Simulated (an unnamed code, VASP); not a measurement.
# Cross-check of BP between VASP and the unnamed code, part 2 of 2

Wanted: the spread between two codes on one cell, functional and k mesh. The cell is taken from a series of runs on this material, whose earlier steps may have relaxed, scaled, displaced or heated it; both programs get it as it stands.

VASP 6.6.1 and the unnamed code.

So far: Set-up; VASP: zone-centre phonons, PBE, pair 1.

### Step 3. The unnamed code: zone-centre phonons, PBE, pair 1

Level of this step: the unnamed code beside VASP: Kohn-Sham DFT, plane waves, PBE (unnamed code).

The unnamed code runs on its PAW soft_1 files.

The same cell, functional and mesh now go to the unnamed code, which takes its cutoff from its data sets.

input.yaml reads:

```yaml
crystal:
  lattice:
    - [0.0, 2.2827741813, 2.2286233577]
    - [2.2827741813, 0.0, 2.2286233577]
    - [2.2827741813, 2.2827741813, 0.0]
  atoms:
    - { symbol: B, position: [0.0, 0.0, 0.0] }
    - { symbol: P, position: [0.75, 0.75, 0.75] }
kpoints:
  mp_grid: { grid: [12, 12, 12] }
hamiltonian:
  xc: pbe
  pseudopotentials: { kind: paw, paw: { folder: soft_1 } }
scf:
  occupations: { method: fixed }
output:
  eigenvalues: true
phonons:
  method: dfpt
  dielectric: true
  rigid_motions: translations
```

Started as:

```bash
> dft run input.yaml --threads 4 --pin off --max-ram 10240MiB --backend cpu --events-out ev --progress --plain --runs-dir out
```

Numbers of over 12 decimals in the logs are rounded to 6 here.

The program printed:

```text
Engine: dft, aarch64-unknown-linux-gnu
Pseudopotentials: kind: paw
Pseudopotential: B, paw, valence charge 3, recommended cutoff 420 eV (normal), soft_1/B.paw
Pseudopotential: P, paw, valence charge 5, recommended cutoff 420 eV (normal), soft_1/P.paw
Functional definition: PBE
  parameter kappa = 0.804
  parameter beta = 0.066725
  exchange = pbe_x(kappa = kappa, mu = beta*pi^2/3)
  correlation = pbe_c(beta = beta)
Crystal: 2 atoms, lattice volume = 23.227 Å³
Basis set: ecut = 420 eV, 459 PW (Γ), exchange–correlation on 48×48×48 points (8 copies of the dense FFT grid, shifted against one another)
Bands: 8, of which v1, the nominal top of the filled ones, is band 4 counted from 1 (3 counted from 0)
Symmetry: 8 space group operations
k-points: 868 of 1728 (irreducible under 1 space group operation, time reversal used)
Non-local potential: B, projectors of the file, l = 0: 2, l = 1: 2, l = 2: 1
Non-local potential: P, projectors of the file, l = 0: 2, l = 1: 2, l = 2: 1
PAW form: soft (Blöchl's): semilocal exchange-correlation on the pseudo side does not see the compensation charge
PAW one-centre angular grid: B, 110 points (default); XC on 64 Gauss nodes
PAW one-centre angular grid: P, 110 points (default); XC on 64 Gauss nodes
Initial density: superposition of atomic densities (chi_scale 0.1, normalization cell, long waves kept (reshape's long-wave potential 0.00 eV rms))
Initial wavefunctions: pseudopotential atomic-orbital guess
Functional: x = pbe(κ = 0.804, μ = 0.219515), c = pbe(β = 0.066725)
SCF iter   1: F=—  HF=-913.159076 eV  |F-HF|=—  |Δ(HF+E_count)|=         —  Δρ=9.22e-2  dr2=2.22e0  ethr=3.10e-3  ⟨swp⟩=5.0  Hψ=50322  notcnv=0  defer=1679
preconditioner: auto → none  [insulator: Δε(μ)=1.578 eV  Ē_g=12.973 eV  n_scr=0 (ndim 8)  ℏωp=21.8 eV  f_vac=0.000  ε∞_Penn≈3.8]
SCF iter   2: F=—  HF=-912.480549 eV  |F-HF|=—  |Δ(HF+E_count)|=   6.79e-1  Δρ=3.04e-2  dr2=1.62e-1  ethr=3.10e-3  ⟨swp⟩=2.5  Hψ=19398  notcnv=0  defer=1542
SCF iter   3: F=—  HF=-912.442338 eV  |F-HF|=—  |Δ(HF+E_count)|=   3.82e-2  Δρ=1.22e-2  dr2=2.20e-2  ethr=2.02e-3  ⟨swp⟩=3.0  Hψ=12035  notcnv=0  defer=1708
SCF iter   4: F=—  HF=-912.438987 eV  |F-HF|=—  |Δ(HF+E_count)|=   3.35e-3  Δρ=1.43e-3  dr2=2.29e-4  ethr=2.75e-4  ⟨swp⟩=2.6  Hψ=10642  notcnv=0  defer=1733
SCF iter   5: F=—  HF=-912.439061 eV  |F-HF|=—  |Δ(HF+E_count)|=   7.41e-5  Δρ=1.25e-4  dr2=2.01e-6  ethr=2.86e-6  ⟨swp⟩=2.6  Hψ=11671  notcnv=0  defer=1733
SCF iter   6: F=—  HF=-912.439063 eV  |F-HF|=—  |Δ(HF+E_count)|=   1.73e-6  Δρ=1.21e-5  dr2=4.61e-8  ethr=2.52e-8  ⟨swp⟩=2.3  Hψ=10300  notcnv=0  defer=1655
SCF iter   7: F=—  HF=-912.439063 eV  |F-HF|=—  |Δ(HF+E_count)|=   8.79e-8  Δρ=1.43e-6  dr2=3.48e-10  ethr=5.77e-10  ⟨swp⟩=2.6  Hψ=10290  notcnv=0  defer=1543
SCF iter   8: F=-912.439063 eV  HF=-912.439063 eV  |F-HF|=5.68e-13  |Δ(HF+E_count)|=  1.87e-10  Δρ=5.74e-8  dr2=7.22e-13  ethr=1.25e-12  ⟨swp⟩=9.4  Hψ=51513  notcnv=0
SCF 1 converged in 8 iterations: F = -912.439063 eV  dr2 = 7.22e-13
  greatest PAW one-centre occupation: 0.766 electrons in one spin orbital (limit 2), on the P atom at site 1 (counted from 0), in its partial waves of l = 0
NSCF: frozen V_eff on 3 k-points
DFPT response loops at Γ: preconditioner auto → none (the input reference at scf.mixing.eps_inf says where Resta's filter doesn't serve); β = 0.50; Broyden in place of MSR1
── the response to a field inside a basis, on 12×12×12 k-points: an SCF that follows is theirs, and a resumed run solves both again ──
Bands: 5, of which v1, the nominal top of the filled ones, is band 4 counted from 1 (3 counted from 0)
k-points: 468 of 1728 (irreducible under 2 space group operations, time reversal used)
Initial density: handed on by an earlier stage of this run
Initial wavefunctions: pseudopotential atomic-orbital guess (no wavefunctions were taken with the density)
Eigensolver: Dense (468 Hₖ)
SCF iter   1: F=—  HF=-912.439165 eV  |F-HF|=—  |Δ(HF+E_count)|=         —  Δρ=1.05e-4  dr2=3.25e-7  ethr=1.00e-1
preconditioner: auto → none  [insulator: Δε(μ)=1.084 eV  Ē_g=9.911 eV  n_scr=0 (ndim 8)  ℏωp=21.8 eV  f_vac=0.000  ε∞_Penn≈5.8]
SCF iter   2: F=-912.439166 eV  HF=-912.439166 eV  |F-HF|=4.13e-7  |Δ(HF+E_count)|=   1.20e-6  Δρ=5.41e-5  dr2=8.86e-8  ethr=4.07e-9
SCF 1 converged in 2 iterations: F = -912.439166 eV  dr2 = 8.86e-8
DFPT response loops at Γ: mixed as the last ones told, above
SCF converged after 8 iterations
Free energy (F): -912.439063 eV
Harris-Foulkes:  -912.439063 eV  (|F-HF|=5.68e-13)
Internal energy: -912.439063 eV  (E = F + TS)
E sigma→0 (E₀):  -912.439063 eV
Fermi energy:    9.477719 eV
--- Per-component energies (eV) ---
  E_band       = 22.489693
  E_kinetic    = 120.943121
  E_local      = -61.080319  (includes V_loc(G=0)·N_el)
  E_nonlocal   = 39.908236
  E_hartree    = 17.063684
  E_xc         = -106.922865
  E_vxc        = -101.215797  (∫ρ·V_xc dr)
  E_paw        = -636.279686  (= ΣΔE_a)
  E_vpaw       = -10.192915  (= ΣTr[D̂ρ^β])
  E_aug_tail   = 0.000006  (compensation charges beyond the density's cutoff)
  E_ewald      = -286.071239
  E_smearing   = -0.000000  (= −TS)
  E_closure    = 0.000000  (closes the sum)
  Σ components = -912.439063   (vs F -912.439063, Δ=0.00e0)
--- Band table (eV; the first three rows and the last of 868) ---
  k-point 0: bands = ["-6.1843", "9.2482", "9.2482", "9.4777", "12.6498", "12.7861", "12.7861", "16.7746"]
  k-point 1: bands = ["-6.0584", "8.3536", "9.0280", "9.2023", "12.9399", "13.0776", "13.1481", "17.1386"]
  k-point 2: bands = ["-5.6841", "6.4807", "8.5597", "8.7574", "13.3027", "13.6633", "13.6839", "18.0473"]
  k-point 867: bands = ["-2.8367", "0.2518", "7.4093", "7.7124", "13.0633", "13.9192", "14.2311", "19.4724"]
--- Phonons (Γ-DFPT): 4 representative perturbations + reference, on 868 of 1728 k-points (Σ response iterations 12) ---
  k mesh reduced under 1 symmetry operation, with k and −k counted as one. Each operation leaves every solved perturbation unchanged. A smaller set is not considered because the run solves the response to a homogeneous field
  ASR residual: 3.227e-5 → 0.000e0 eV/Å²; symmetrization residual: 3.439e-7 eV/Å²
  ASR residual per site (eV/Å²): 2.86e-5 3.23e-5
  Γ frequencies (cm⁻¹): 0.00 0.00 0.00 808.51 808.51 810.39
  ε∞ (high-frequency dielectric tensor):
        9.286271     0.000000     0.000000
        0.000000     9.286271     0.000000
        0.000000     0.000000     8.922307
  ε⁰ (static dielectric tensor: ions relaxed, cell fixed):
        9.397427     0.000000     0.000000
        0.000000     9.397427     0.000000
        0.000000     0.000000     9.044087
  ε⁰ − ε∞ (ionic part):
        0.111156     0.000000     0.000000
        0.000000     0.111156     0.000000
        0.000000     0.000000     0.121779
  softest optical mode at Γ: 808.51 cm⁻¹; the repairs (sum rule, projections) moved no ω² at Γ by more than (0.88 cm⁻¹)²
  Born effective charges Z* (e; rows j = field, columns β = displacement):
    site 0:
        -0.52425    0.00000   -0.00000
        -0.00000   -0.52425   -0.00000
        -0.00000   -0.00000   -0.55001
    site 1:
         0.52425    0.00000    0.00000
         0.00000    0.52425    0.00000
         0.00000    0.00000    0.55001
  Z* charge neutrality: 5.227e-5 e pre-enforcement
  solved inside a basis spanned on kpoints, on 12×12×12 k-points, its susceptibility summed on 16×16×16: ε∞ is read to err by 2.6e-2, Z* by 5.4e-3 e (field_mesh: kpoints solves on kpoints); Z* is corrected for what the basis lacks
  optical modes at Γ without the LO–TO term, one row a degenerate level:
      ω (cm⁻¹)  modes    IR ((D/Å)²/amu)
        808.51      2             1.5826
        810.39      1             0.8710
  optical modes at Γ + LO–TO along q̂ = [1.0000, 0.0000, 0.0000]:
      ω (cm⁻¹)  modes    IR ((D/Å)²/amu)
        808.51      1             0.7913
        810.39      1             0.8710
        813.33      1             0.7913
  optical modes at Γ + LO–TO along q̂ = [0.0000, 1.0000, 0.0000]:
      ω (cm⁻¹)  modes    IR ((D/Å)²/amu)
        808.51      1             0.7913
        810.39      1             0.8710
        813.33      1             0.7913
  optical modes at Γ + LO–TO along q̂ = [0.0000, 0.0000, 1.0000]:
      ω (cm⁻¹)  modes    IR ((D/Å)²/amu)
        808.51      2             1.5826
        815.90      1             0.8710
```

Run time: 28 s. Hardware: 4 threads of Arm Neoverse V2, shared host; peak memory 0.98 GiB.

### Step 4. Comparison

Known differences besides the potentials themselves: fixed occupations in the unnamed code, narrow Gaussian smearing in VASP; VASP's response is taken on the typed mesh, the unnamed code refines its own for the field response alone; the cutoff is 420 eV in the unnamed code and 500 eV in VASP. Total energies have different zeros and are not compared.

Both answers:

```csv
quantity,unnamed code,VASP,difference
ε∞ xx,9.29,9.34,-0.60 %
ε∞ yy,9.29,9.34,-0.60 %
ε∞ zz,8.92,8.98,-0.61 %
Born charge of B1 (mean of the diagonal) (e),-0.53,-0.51,-0.02
Born charge of P2 (mean of the diagonal) (e),0.53,0.51,+0.02
optical mode 1 to 2 (cm⁻¹),808.5,807.2,+0.16 %
optical mode 3 (cm⁻¹),810.4,809.2,+0.15 %
```

Modes are paired by rising frequency, not by their patterns, so a pair may set unlike modes beside each other; they are those without the splitting of longitudinal modes.

### Step 5. The unnamed code: zone-centre phonons, PBE, pair 2

Second derivatives magnify differences that forces hide, and they need a tight electronic threshold. The cell compared in this pair holds 23.37 Å³, against 23.23 Å³ for the pair before.

The cell is taken from a series of runs on this material, whose earlier steps may have relaxed, scaled, displaced or heated it; both programs get it as it stands.

input.yaml, the sections that differ from step 3:

```yaml
crystal:
  lattice:
    - [0.0, 2.2783013396, 2.2513644124]
    - [2.2783013396, 0.0, 2.2513644124]
    - [2.2783013396, 2.2783013396, 0.0]
  atoms:
    - { symbol: B, position: [0.0, 0.0, 0.0] }
    - { symbol: P, position: [0.75, 0.75, 0.75] }
# kpoints, hamiltonian, scf, output, phonons: as in step 3
```

The program printed:

```text
[...]
Crystal: 2 atoms, lattice volume = 23.372 Å³
Basis set: ecut = 420 eV, 459 PW (Γ), exchange–correlation on 48×48×48 points (8 copies of the dense FFT grid, shifted against one another)
Bands: 8, of which v1, the nominal top of the filled ones, is band 4 counted from 1 (3 counted from 0)
Symmetry: 8 space group operations
k-points: 868 of 1728 (irreducible under 1 space group operation, time reversal used)
[...]
optical modes at Γ + LO–TO along q̂ = [1.0000, 0.0000, 0.0000]:
      ω (cm⁻¹)  modes    IR ((D/Å)²/amu)
[...]
optical modes at Γ + LO–TO along q̂ = [0.0000, 1.0000, 0.0000]:
      ω (cm⁻¹)  modes    IR ((D/Å)²/amu)
[...]
805.26      1             0.7862
        808.79      1             0.7465
  optical modes at Γ + LO–TO along q̂ = [0.0000, 0.0000, 1.0000]:
      ω (cm⁻¹)  modes    IR ((D/Å)²/amu)
        804.21      2             1.4930
        810.18      1             0.7862
[key lines of the parts left out:]
SCF converged after 8 iterations
Free energy (F): -912.445996 eV
Fermi energy:    9.315339 eV
```

Run time: 28 s. Hardware: 4 threads of Arm Neoverse V2, shared host; peak memory 0.99 GiB.

### Step 6. VASP: zone-centre phonons, PBE, pair 2

The same cell, functional and mesh now go to VASP, with its own data sets.

INCAR reads:

```
SYSTEM = BP
PREC = Accurate
ENCUT = 500
EDIFF = 1E-08
NELM = 120
ISMEAR = 0
SIGMA = 0.01
LREAL = .FALSE.
ALGO = Normal
GGA = PE
NBANDS = 10
LORBIT = 11
LWAVE = .FALSE.
LCHARG = .FALSE.
ISIF = 2
IBRION = 8
LEPSILON = .TRUE.
LASPH = .TRUE.
GGA_COMPAT = .FALSE.
EFERMI = MIDGAP
KPAR = 2
```

POSCAR reads:

```
BP
1.0
    0.0000000000      2.2783013396      2.2513644124
    2.2783013396      0.0000000000      2.2513644124
    2.2783013396      2.2783013396      0.0000000000
B P
1 1
Direct
    0.0000000000      0.0000000000      0.0000000000
    0.7500000000      0.7500000000      0.7500000000
```

KPOINTS reads:

```
Automatic mesh
0
Gamma
12 12 12
0 0 0
```

The projector-augmented-wave data sets are B and P (PBE family, release 64).

Started as:

```bash
> mpirun -np 2 vasp_std
```

The program printed:

```text
[... set-up lines as in an earlier step ...]
 entering main loop
       N       E                     dE             d eps       ncg     rms          rms(c)
DAV:   1     0.867927886970E+01    0.86793E+01   -0.39601E+03  3268   0.703E+02
DAV:   2    -0.130888320288E+02   -0.21768E+02   -0.20857E+02  4662   0.109E+02
DAV:   3    -0.136327859839E+02   -0.54395E+00   -0.54243E+00  4008   0.159E+01
DAV:   4    -0.136349962149E+02   -0.22102E-02   -0.22099E-02  4048   0.114E+00
[...]
DAV:  14    -0.129286521216E+02   -0.71175E-07   -0.31265E-08  3624   0.107E-03    0.195E-04
DAV:  15    -0.129286520999E+02    0.21727E-07   -0.22132E-09  1838   0.323E-04    0.648E-04
DAV:  16    -0.129286521020E+02   -0.21350E-08   -0.55324E-10  1744   0.128E-04
   1 F= -.12928652E+02 E0= -.12928652E+02  d E =0.000000E+00
 Linear response reoptimize wavefunctions to high precision
DAV:   1    -0.129286521015E+02    0.55923E-09   -0.40486E-11  2000   0.408E-05
DAV:   2    -0.129286521015E+02   -0.88676E-11   -0.20468E-12  1728   0.112E-05
 Linear response G [H, r] |phi>, progress :
  Direction:   1
[...]
RMM:  11    -0.410684971248E-01    0.39685E-08    0.16956E-08 15886   0.607E-06    0.302E-07
 first order change of Fermi-energy   0.22092E-04
 force on displaced ion       2 direction 1 : -18.998   0.000   0.000
 Born effective charge ion    2 direction 1 :   0.489   0.000   0.000
 Linear response progress:
  Degree of freedom:   4/  4
       N       E                     dE             d eps       ncg     rms          rms(c)
RMM:   1    -0.432672606653E-01   -0.43267E-01    0.45944E-03 12971   0.141E+00
RMM:   2    -0.406478629057E-01    0.26194E-02   -0.83020E-04  8674   0.217E-01    0.145E-01
RMM:   3    -0.406596165465E-01   -0.11754E-04   -0.21188E-05  9194   0.364E-02    0.829E-02
RMM:   4    -0.409144018272E-01   -0.25479E-03   -0.21705E-05  9060   0.377E-02    0.850E-03
[...]
RMM:   9    -0.408709957576E-01    0.24277E-07   -0.81199E-11  9681   0.406E-05    0.167E-05
RMM:  10    -0.408710177933E-01   -0.22036E-07    0.39557E-10 10097   0.124E-05    0.919E-06
RMM:  11    -0.408710146468E-01    0.31465E-08   -0.16975E-09  9142   0.614E-06    0.297E-07
 first order change of Fermi-energy   0.37413E-03
 force on displaced ion       2 direction 3 :   0.000   0.000 -19.053
 Born effective charge ion    2 direction 3 :   0.000   0.000   0.502
 Born effective charges drift removed
 Linear response finished
```

Hardware: 2 MPI ranks of Intel Xeon Platinum 8559C (Emerald Rapids), shared host.

OUTCAR, selected parts (step 6):

```text
  Total       -0.0298956     -0.0298956      0.4277049      0.0000000      0.0000000      0.0000000
  in kB       -2.0493648     -2.0493648     29.3195106      0.0000000      0.0000000      0.0000000
  external PRESSURE =       8.4069270 kB  Pullay stress =       0.0000000 kB

 POSITION                                       TOTAL-FORCE (eV/Angst)
 -----------------------------------------------------------------------------------
      0.00000      0.00000      0.00000        -0.000000     -0.000000     -0.000000
      3.41745      3.41745      3.37705         0.000000      0.000000      0.000000
 -----------------------------------------------------------------------------------
    total drift:                               -0.000000     -0.000000     -0.000000

 MACROSCOPIC STATIC DIELECTRIC TENSOR (including local field effects in DFT)
 ------------------------------------------------------
           9.274045    -0.000000     0.000000
          -0.000000     9.274045     0.000000
           0.000000    -0.000000     9.091376
 ------------------------------------------------------

 MACROSCOPIC STATIC DIELECTRIC TENSOR IONIC CONTRIBUTION
 ------------------------------------------------------
           0.097750     0.000000    -0.000000
           0.000000     0.097750    -0.000000
          -0.000000    -0.000000     0.103212
 ------------------------------------------------------

[... 1 part as in an earlier step ...]

[... 1 further part left out ...]
```

### Step 7. Comparison

Compared:

```csv
quantity,unnamed code,VASP,difference
ε∞ xx,9.22,9.27,-0.60 %
ε∞ yy,9.22,9.27,-0.60 %
ε∞ zz,9.04,9.09,-0.61 %
Born charge of B1 (mean of the diagonal) (e),-0.51,-0.49,-0.02
Born charge of P2 (mean of the diagonal) (e),0.51,0.49,+0.02
optical mode 1 to 2 (cm⁻¹),804.2,802.9,+0.16 %
optical mode 3 (cm⁻¹),805.3,804.0,+0.15 %
```

Modes are paired by rising frequency, not by their patterns, so a pair may set unlike modes beside each other; they are those without the splitting of longitudinal modes.

### Step 8. Results

```yaml
r_m_s_difference_of_the_optical_zone_centre_modes_each_program_s_sorted_by_frequency_zone_centre_phonons_pbe_pair_1: 1.3 cm⁻¹
difference_in_eps_infinity_zz_zone_centre_phonons_pbe_pair_1: -0.6 %
r_m_s_difference_of_the_optical_zone_centre_modes_each_program_s_sorted_by_frequency_zone_centre_phonons_pbe_pair_2: 1.3 cm⁻¹
difference_in_eps_infinity_zz_zone_centre_phonons_pbe_pair_2: -0.6 %
```

The r.m.s. difference of the optical zone-centre modes, each program's sorted by frequency is 1.3 cm⁻¹ (zone-centre phonons, PBE, pair 1). Among the rows given in per cent, the largest difference of the zone-centre phonons, PBE, pair 1 pair is in ε∞ zz, -0.6 %. Among the rows given in per cent, the largest difference of the zone-centre phonons, PBE, pair 2 pair is in ε∞ zz, -0.6 %. How closely two codes agree says nothing of how well the functional describes the real material.

[Lines on the potential files, build, host, timing and source positions are cut from VASP's logs without a mark.]

[Logs are printed without paths, hosts, clocks, repeated set-up lines and the standing remarks that a program may print on its own settings, such as how far it seeks lower states.]

[Hosts, paths, dates, database ids (printed as entryN), source tags and the programs' standing remarks are cut or masked in the printed files.]

[VASP runs that did not converge can be left out without a line of their own.]
